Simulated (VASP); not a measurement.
A run of VASP 6.6.1 is set up as follows.

INCAR

```
SYSTEM = HfRu
PREC = Accurate
ENCUT = 520
EDIFF = 1E-6
ISMEAR = -1
SIGMA = 0.08
LREAL = .False.
LASPH = .True.
NELM = 60
ALGO = Normal
ISIF = 2
LWAVE = .False.
LCHARG = .False.
GGA = PS
NBANDS = 19
```

File KPOINTS:

```
regular mesh
0
Gamma
  11 11 11
  0 0 0
```

The input POSCAR:

```
HfRu
1.0
    3.2250000000      0.0000000000      0.0000000000
    0.0000000000      3.2250000000      0.0000000000
    0.0000000000      0.0000000000      3.1605000000
Hf Ru
1 1
Direct
    0.0000000000      0.0000000000      0.0000000000
    0.5000000000      0.5000000000      0.5000000000
```

Potentials or basis: VASP PAW PBE potentials, release 64 (Hf_pv, Ru_pv).

Run with:

```bash
$ cat potpaw_PBE.64/Hf_pv/POTCAR potpaw_PBE.64/Ru_pv/POTCAR > POTCAR
$ mpirun -np 1 vasp_std > vasp.out
```

Question: What does it give for the pressure?

Answer: 0.0 GPa.

Question: Predict the band gap on the k mesh.

Answer: Zero (band 12 reaches 9.25 eV, above the bottom of band 13 at 7.81 eV).

Stress tensor (GPa, compression positive):
```
-1.85  0.00  0.00
 0.00 -1.85  0.00
 0.00  0.00  3.81
```

Caveat: the cell differs from its parent crystal (zz strain of -2 %); the PAW data sets were made with another functional, which shifts forces and pressure a little; spin-orbit coupling is left out, which moves the levels of the heavy elements.

Cost: the PBEsol single point behind this (2 atoms in its input) took 2.3 min (wall time) on one MPI rank of AMD EPYC 7R13. The host was shared with other jobs.
